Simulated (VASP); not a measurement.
# TcPt (P-6m2) in VASP: notebook, part 2 of 2

VASP 6.6.1.

### 3 Single point, PBEsol

This run uses another cell than the first one, of 15.04 Å³/atom.

INCAR

```
PREC = Accurate
ENCUT = 500
EDIFF = 1E-6
ISMEAR = -1
SIGMA = 0.1
LREAL = F
LASPH = T
NELM = 120
ALGO = Normal
ISIF = 2
LWAVE = F
LCHARG = F
GGA = PS
NBANDS = 18
GGA_COMPAT = F
```

KPOINTS

```
regular mesh
0
Gamma
  14 14 8
```

POSCAR

```
TcPt
1.0
    2.7827059200      0.0000000000      0.0000000000
   -1.3913529600      2.4098940200      0.0000000000
    0.0000000000      0.0000000000      4.4858650000
Tc Pt
1 1
Direct
    0.6666666667      0.3333333333      0.0000000000
    0.0000000000      0.0000000000      0.5000000000
```

Potentials or basis: VASP PAW PBE potentials, release 64 (Tc_pv, Pt).

Command:

```
$ cat potpaw_PBE.64/Tc_pv/POTCAR potpaw_PBE.64/Pt/POTCAR > POTCAR
$ mpirun -np 1 vasp_std > vasp.out
```

OUTCAR:

```text
PREC = Accurate
   ENCUT = 500
   EDIFF = 1E-6
   ISMEAR = -1
   LREAL = F
   LASPH = T
   NELM = 120
   ISIF = 2
   GGA = PS

 ion  position               nearest neighbor table
   1  0.667  0.333  0.000-   2 2.76   2 2.76   2 2.76   2 2.76   2 2.76   2 2.76
   2  0.000  0.000  0.500-   1 2.76   1 2.76   1 2.76   1 2.76   1 2.76   1 2.76

  LATTYP: Found a hexagonal cell.
 ALAT       =     2.7827059200
 C/A-ratio  =     1.6120514093

  Lattice vectors:

 A1 = (   2.7827059200,   0.0000000000,   0.0000000000)
 A2 = (  -1.3913529600,   2.4098940200,   0.0000000000)
 A3 = (   0.0000000000,   0.0000000000,   4.4858650000)

Analysis of symmetry for initial positions (statically):
=====================================================================
 Subroutine PRICEL returns:
 Original cell was already a primitive cell.

 Routine SETGRP: Setting up the symmetry group for a
 hexagonal supercell.

 Subroutine GETGRP returns: Found 12 space group operations
 (whereof 12 operations were pure point group operations)
 out of a pool of 24 trial point group operations.

The static configuration has the point symmetry D_3h.

Analysis of symmetry for dynamics (positions and initial velocities):
=====================================================================
 Subroutine PRICEL returns:
 Original cell was already a primitive cell.

 Routine SETGRP: Setting up the symmetry group for a
 hexagonal supercell.

 Subroutine GETGRP returns: Found 12 space group operations
 (whereof 12 operations were pure point group operations)
 out of a pool of 24 trial point group operations.

The dynamic configuration has the point symmetry D_3h.

[... 103 lines left out ...]
   NFREE  =      0    steps in history (QN), initial steepest desc. (CG)
   ISIF   =      2    stress and relaxation
   ISYM   =      2    0-nonsym 1-usesym 2-fastsym
   POTIM  = 0.5000    time-step for ionic-motion
   TEBEG  =    0.0;   TEEND  =   0.0 temperature during run
   PSTRESS=    0.0 pullay stress
   NELECT =      23.0000    total number of electrons
   NUPDOWN=      -1.0000    fix difference up-down
   EMIN   =  10.00;   EMAX   =-10.00  energy-range for DOS
   EFERMI =   0.00;   METHOD = LEGACY
   ISMEAR =    -1;   SIGMA  =   0.10  broadening in eV -4-tet -1-fermi 0-gaus
   EFERMI_NEDOS =   21; number of points for ismear=-14 and -15
   IALGO  =     38    algorithm
   IMIX   =      4    mixing-type and parameters
     AMIX     =   0.40;   BMIX     =  1.00
     AMIX_MAG =   1.60;   BMIX_MAG =  1.00
  volume/ion in A,a.u.               =      15.04       101.50
  Fermi-wavevector in a.u.,A,eV,Ry     =   1.496972  2.828867 30.489631  2.240925
  Thomas-Fermi vector in A             =   2.608920
   LORBIT       =      0    0 simple, 1 ext, 2 COOP (PROOUT), +10 PAW based schemes
   GGA     = PS    functional components
   LHFCALC =     F    Hartree Fock is set to
   AEXX    =    0.0000 exact exchange contribution
   IVDW    =     0    specifies the selected vdW correction
   LEPSILON=     F    determine dielectric tensor
   LRPA    =     F    only Hartree local field effects (RPA)
 non-spin polarized calculation
  energy-cutoff  :      500.00
  volume of cell :       30.08
 maximum number of plane-waves:       778
   NGX = 11   NGY = 11   NGZ = 17

 number of electron      22.9999997 magnetization

 Free energy of the ion-electron system (eV)
  ---------------------------------------------------
  ext. energy  EPLUGINS =         0.00000000
  ---------------------------------------------------
  free energy    TOTEN  =       -18.37540645 eV

  energy without entropy =      -18.30830020  energy(sigma->0) =      -18.34185332

 E-fermi :  11.8612     XC(G=0): -13.6557

 val. band max:       11.8585785283   @ k =   0.4286   0.0000   0.5000
 cond. band min:      11.8655758944   @ k =   0.2857   0.2143   0.2500
 fundamental gap:      0.0069973661
 Fermi energy:        11.8612481148

 k-point     1 :       0.0000    0.0000    0.0000
  band No.  band energies     occupation
      1     -27.4699      2.00000
      2     -26.8418      2.00000
      3     -26.8418      2.00000
      4       2.2545      2.00000
      5       5.2035      2.00000
      6       7.9281      2.00000
[... 481 lines left out ...]
      5       6.5264      2.00000
      6       6.9846      2.00000
[... 10 lines left out ...]
     17      23.9323      0.00000
     18      24.9091      0.00000

 [... further k-points ...]
[... 5 lines left out ...]
  --------------------------------------------------------------------------------------
  -------------------------------------------------------------------------------------
  Total       -2.4373566     -2.4373566     -2.4271568     -0.0000000      0.0000000      0.0000000
  in kB     -129.8130037   -129.8130039   -129.2697651     -0.0000000      0.0000000      0.0000000
  external PRESSURE =    -129.6319243 kB  Pullay stress =       0.0000000 kB

 VOLUME and BASIS-vectors are now :
 -----------------------------------------------------------------------------
  energy-cutoff  :      500.00
  volume of cell :       30.08
      direct lattice vectors                 reciprocal lattice vectors
     2.782705920  0.000000000  0.000000000     0.359362444  0.207478004  0.000000000
    -1.391352960  2.409894020  0.000000000     0.000000000  0.414956007  0.000000000
     0.000000000  0.000000000  4.485865000     0.000000000  0.000000000  0.222922446

 POSITION                                       TOTAL-FORCE (eV/Angst)
 -----------------------------------------------------------------------------------
      1.39135      0.80330      0.00000        -0.000000     -0.000000      0.000000
      0.00000      0.00000      2.24293         0.000000      0.000000      0.000000
 -----------------------------------------------------------------------------------
    total drift:                               -0.000000      0.000000      0.000000

  FREE ENERGIE OF THE ION-ELECTRON SYSTEM (eV)
  ---------------------------------------------------
  free  energy   TOTEN  =       -18.3754064520 eV

  energy  without entropy=      -18.3083001957  energy(sigma->0) =      -18.34185332
```

It took 62 s on 1 thread of Intel Xeon 8481C, shared host; peak memory 0.19 GiB.

What came out:

```
Free energy            : -18.3754 eV
Pressure               : -13.0 GPa
Band gap on the k mesh : zero (an odd number of electrons rules out a gap without spin polarisation)
```

Levels at points of the mesh, in eV from the Fermi level:
```csv
k point,band 8,band 9,band 10,band 11,band 12,band 13,band 14,band 15
"(0.00, 0.00, 0.00)",-2.95,-2.44,-2.44,-1.47,-1.47,0.00,1.07,1.07
"(0.50, 0.00, 0.00)",-2.76,-2.61,-2.01,-0.39,1.42,2.55,2.69,4.83
"(0.00, 0.00, 0.50)",-4.09,-2.86,-2.86,-2.71,-0.53,-0.53,0.92,0.92
"(0.50, 0.00, 0.50)",-2.79,-1.02,-0.67,-0.10,0.35,1.67,2.56,3.00
```

Caveat: the cell stands under tension; the PAW data sets were made with another functional, which shifts forces and pressure a little; spin-orbit coupling is left out, which moves the levels of the heavy elements.
